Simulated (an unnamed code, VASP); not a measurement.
# TiS2: VASP beside the unnamed code

Aim: how closely do two programs agree when they are given the same cell, functional and k mesh? The cell is taken from a series of runs on this material, whose earlier steps may have relaxed, scaled, displaced or heated it; both programs get it as it stands.

Program: the unnamed code. Level of theory: plane waves, with VASP 6.6.1 beside it; PBE with D3(BJ). Results are calculated unless marked as measured.

### Step 1. Set-up

The structure is trigonal, space group P-3m1 (No. 164). Conventional cell: a = 3.381 Å, b = 3.381 Å, c = 5.674 Å, α = 90.00°, β = 90.00°, γ = 120.00°. Nearest to S lie 3 Ti at 2.42 Å. Nearest to Ti lie 6 S at 2.42 Å. Farther neighbours and most contacts between anions are not listed.

### Step 2. The unnamed code: zone-centre phonons, PBE with D3(BJ)

The unnamed code runs on its PAW soft_1 files.

Second derivatives magnify differences that forces hide, and they need a tight electronic threshold.

Contents of input.yaml:

```yaml
crystal:
  lattice:
    - [3.3811256178, 0.0, 0.0]
    - [-1.6905628089, 2.9281406785, 0.0]
    - [0.0, 0.0, 5.6743993338]
  atoms:
    - { symbol: S, position: [0.3333333333, 0.6666666667, 0.2511275137] }
    - { symbol: S, position: [0.6666666667, 0.3333333333, 0.7488724863] }
    - { symbol: Ti, position: [0.0, 0.0, 0.0] }
kpoints:
  mp_grid: { grid: [15, 15, 8] }
hamiltonian:
  xc: pbe
  dispersion: d3bj
  pseudopotentials: { kind: paw, paw: { folder: soft_1 } }
scf:
  occupations: { method: methfessel_paxton, width: 0.2 }
output:
  eigenvalues: true
phonons:
  method: dfpt
```

The run is started by

```bash
dft run input.yaml --threads 4 --pin off --max-ram 10240MiB --backend cpu --events-out ev --progress --plain --runs-dir out
```

Numbers of over 12 decimals in the logs are rounded to 6 here.

The program printed:

```text
Engine: dft, x86_64-unknown-linux-gnu
Pseudopotentials: kind: paw
Pseudopotential: S, paw, valence charge 6, recommended cutoff 420 eV (normal), soft_1/S.paw
Pseudopotential: Ti, paw, valence charge 12, recommended cutoff 420 eV (normal), soft_1/Ti.paw
Functional definition: PBE
  parameter kappa = 0.804
  parameter beta = 0.066725
  exchange = pbe_x(kappa = kappa, mu = beta*pi^2/3)
  correlation = pbe_c(beta = beta)
Crystal: 3 atoms, lattice volume = 56.179 Å³
Basis set: ecut = 420 eV, 1099 PW (Γ), exchange–correlation on 48×48×80 points (8 copies of the dense FFT grid, shifted against one another)
Bands: 16, of which v1, the nominal top of the filled ones, is band 12 counted from 1 (11 counted from 0)
Symmetry: 12 space group operations
k-points: 488 of 1800 (irreducible under 2 space group operations, time reversal used)
Non-local potential: S, projectors of the file, l = 0: 2, l = 1: 2, l = 2: 1
Non-local potential: Ti, projectors of the file, l = 0: 3, l = 1: 2, l = 2: 3, l = 3: 1
PAW form: soft (Blöchl's): semilocal exchange-correlation on the pseudo side does not see the compensation charge
PAW one-centre angular grid: S, 110 points (default); XC on 64 Gauss nodes
PAW one-centre angular grid: Ti, 590 points (default); XC on 64 Gauss nodes
Initial density: superposition of atomic densities (chi_scale 0.1, normalization cell, long waves kept (reshape's long-wave potential 0.06 eV rms))
Initial wavefunctions: pseudopotential atomic-orbital guess
Functional: x = pbe(κ = 0.804, μ = 0.219515), c = pbe(β = 0.066725)
SCF iter   1: F=—  HF=-4310.488028 eV  |F-HF|=—  |Δ(HF+E_count)|=         —  Δρ=8.69e-2  dr2=1.33e1  ethr=3.10e-3  ⟨swp⟩=5.5  Hψ=42318  notcnv=0
preconditioner: auto → Kerker (q_TF=auto, 2.368 Å⁻¹)  [metal: Δε(μ)=0.024 eV  Ē_g=6.467 eV  σ=0.200 eV  W_gap=0.10  n_scr=10 (ndim 8)  ℏωp=19.8 eV  f_vac=0.000  D(μ)=1.45/eV (n_scr^D=8)]
SCF iter   2: F=—  HF=-4309.455680 eV  |F-HF|=—  |Δ(HF+E_count)|=    1.03e0  S|Δr|=    0.00e0  Δρ=4.51e-2  dr2=4.44e0  ethr=3.10e-3  ⟨swp⟩=2.6  Hψ=13773  notcnv=0
SCF iter   3: F=—  HF=-4308.853364 eV  |F-HF|=—  |Δ(HF+E_count)|=   6.02e-1  S|Δr|=    0.00e0  Δρ=9.66e-3  dr2=1.80e-1  ethr=3.10e-3  ⟨swp⟩=3.0  Hψ=13415  notcnv=0
SCF iter   4: F=—  HF=-4308.830479 eV  |F-HF|=—  |Δ(HF+E_count)|=   2.29e-2  S|Δr|=    0.00e0  Δρ=3.83e-3  dr2=1.52e-2  ethr=7.50e-4  ⟨swp⟩=1.4  Hψ=11553  notcnv=0
SCF iter   5: F=—  HF=-4308.832413 eV  |F-HF|=—  |Δ(HF+E_count)|=   1.93e-3  S|Δr|=    0.00e0  Δρ=1.61e-3  dr2=2.17e-3  ethr=6.32e-5  ⟨swp⟩=2.0  Hψ=10838  notcnv=0
SCF iter   6: F=—  HF=-4308.833139 eV  |F-HF|=—  |Δ(HF+E_count)|=   7.26e-4  S|Δr|=    0.00e0  Δρ=4.98e-4  dr2=1.87e-4  ethr=9.06e-6  ⟨swp⟩=2.0  Hψ=10683  notcnv=0
SCF iter   7: F=—  HF=-4308.833192 eV  |F-HF|=—  |Δ(HF+E_count)|=   5.29e-5  S|Δr|=    0.00e0  Δρ=1.06e-4  dr2=9.46e-6  ethr=7.79e-7  ⟨swp⟩=2.2  Hψ=11786  notcnv=0
SCF iter   8: F=—  HF=-4308.833198 eV  |F-HF|=—  |Δ(HF+E_count)|=   6.27e-6  S|Δr|=    0.00e0  Δρ=2.27e-5  dr2=3.64e-7  ethr=3.94e-8  ⟨swp⟩=2.2  Hψ=11451  notcnv=0
SCF iter   9: F=—  HF=-4308.833200 eV  |F-HF|=—  |Δ(HF+E_count)|=   1.10e-6  S|Δr|=    0.00e0  Δρ=9.12e-6  dr2=6.89e-8  ethr=1.52e-9  ⟨swp⟩=2.0  Hψ=11700  notcnv=0
SCF iter  10: F=—  HF=-4308.833200 eV  |F-HF|=—  |Δ(HF+E_count)|=   6.86e-9  S|Δr|=    0.00e0  Δρ=1.19e-6  dr2=8.14e-10  ethr=2.87e-10  ⟨swp⟩=2.1  Hψ=10258  notcnv=0
SCF iter  11: F=—  HF=-4308.833200 eV  |F-HF|=—  |Δ(HF+E_count)|=   1.11e-9  S|Δr|=    0.00e0  Δρ=4.33e-7  dr2=1.22e-10  ethr=3.39e-12  ⟨swp⟩=2.2  Hψ=14069  notcnv=0
SCF iter  12: F=-4308.833200 eV  HF=-4308.833200 eV  |F-HF|=8.19e-12  |Δ(HF+E_count)|=  8.37e-11  S|Δr|=    0.00e0  Δρ=8.21e-8  dr2=4.30e-12  ethr=1.00e-12  ⟨swp⟩=5.5  Hψ=40674  notcnv=0
the search or the solves at the SCF's close seem to have found levels that the self-consistency loop had missed (the run counts 2). By its estimate they hold under 1e-12 electrons; where the run keeps them, the occupations were computed again with them
SCF 1 converged in 12 iterations: F = -4308.833200 eV  dr2 = 4.30e-12
  greatest PAW one-centre occupation: 0.999 electrons in one spin orbital (limit 2), on the Ti atom at site 2 (counted from 0), in its partial waves of l = 0
DFPT response loops at Γ: preconditioner auto → Kerker (q_TF=auto, 2.368 Å⁻¹) (partly filled bands, converged f_vac=0.007); β = 1.00, the filter's whole step (`scf.mixing.beta` (0.50) is not read by the response loops under this deck's `scf.mixing.preconditioner`; to damp them name `kerker` or `kerker_dos`, under which they read `scf.mixing.beta`, and type it under 1.00, their step now; both keys bind the ground state too); Broyden in place of MSR1
SCF converged after 12 iterations
Stability not checked: this state was not tested for a lower state beside it, because cold or Methfessel-Paxton smearing, or corrected tetrahedra, fill the levels in a way that the test cannot read (fill_not_monotonic; see scf.lower_state_search)
Free energy (F): -4308.833200 eV
Harris-Foulkes:  -4308.833200 eV  (|F-HF|=8.19e-12)
Internal energy: -4308.835461 eV  (E = F + TS)
E sigma→0 (E₀):  -4308.833765 eV
Entropy (-TS):   0.002262 eV (0.754 meV/atom)
Fermi energy:    8.061753 eV
Step filling:    the computed levels leave a gap of 0.0000 eV = 0.0 smearing widths at the electron count; against every level under it full and every level over it empty, smearing changes F+E_penalty+E_count by +0.536 meV and its σ→0 estimate by -0.029 meV
--- Per-component energies (eV) ---
  E_band       = -208.722506
  E_kinetic    = 490.832688
  E_local      = -1622.472433  (includes V_loc(G=0)·N_el)
  E_nonlocal   = 128.046452
  E_hartree    = 648.652765
  E_xc         = -294.610311
  E_vxc        = -311.719722  (∫ρ·V_xc dr)
  E_paw        = -2257.832809  (= ΣΔE_a)
  E_vpaw       = -190.714940  (= ΣTr[D̂ρ^β])
  E_aug_tail   = -0.000074  (compensation charges beyond the density's cutoff)
  E_ewald      = -1400.273296
  E_disp       = -1.178444  (pairwise vdW)
  E_smearing   = 0.002262  (= −TS)
  E_closure    = -0.000000  (closes the sum)
  Σ components = -4308.833200   (vs F -4308.833200, Δ=0.00e0)
--- Band table (eV; the first three rows and the last of 488) ---
  k-point 0: bands = [... 8 lower, 5.2949, 8.0402, 8.1935, 8.1935, 8.5828, 8.5828, 8.9596, 11.5754]
  k-point 1: bands = [... 8 lower, 5.3014, 7.6265, 8.1651, 8.1651, 8.5805, 8.5805, 9.1724, 11.6213]
  k-point 2: bands = [... 8 lower, 5.3174, 6.8420, 8.0988, 8.0988, 8.5742, 8.5742, 9.4235, 11.7322]
  k-point 487: bands = [... 8 lower, 4.7863, 5.0536, 5.4668, 6.2756, 9.0676, 9.6797, 9.9073, 10.9800]
--- Phonons (Γ-DFPT): 4 representative perturbations + reference, on 488 of 1800 k-points (Σ response iterations 12) ---
  k mesh reduced under 2 symmetry operations, with k and −k counted as one. Each operation leaves every solved perturbation unchanged. A smaller set is not used because it would not reduce the number of displacements times k-points to solve
  ASR residual: 4.488e-5 → 0.000e0 eV/Å²; symmetrization residual: 4.041e-6 eV/Å²
  pairwise dispersion correction: d3bj (s6 = 1.0, s8 = 0.7875, a1 = 0.4289, a2_bohr = 4.4407), with the weights of each atom's references fixed at the reference crystal's, and the forces and stress that the weights' published response gives there kept as a pressure on the atom's counted neighbours (hamiltonian.dispersion)
  ASR residual per site (eV/Å²): 4.49e-5 4.49e-5 1.84e-5
  Γ frequencies (cm⁻¹): 0.00 0.00 0.00 152.19 152.19 239.60 239.60 333.60 368.62
  non-analytic LO–TO correction: not included (Born effective charges unavailable; polar crystals: no LO–TO splitting at Γ)
```

The job ended after 50 s (4 threads of Intel Xeon at 2.70GHz, shared host; peak memory 1.5 GiB).

The column dr2 measures how far the density is from self-consistency, as an energy; F and HF (Harris–Foulkes) agree once it is small.

(Part 1 of 2 ends here.)

[Lines on the potential files, build, host, timing and source positions are cut from VASP's logs without a mark.]

[Logs are printed without paths, hosts, clocks, repeated set-up lines and the standing remarks that a program may print on its own settings, such as how far it seeks lower states.]

[Hosts, paths, dates, database ids (printed as entryN), source tags and the programs' standing remarks are cut or masked in the printed files.]

[VASP runs that did not converge can be left out without a line of their own.]
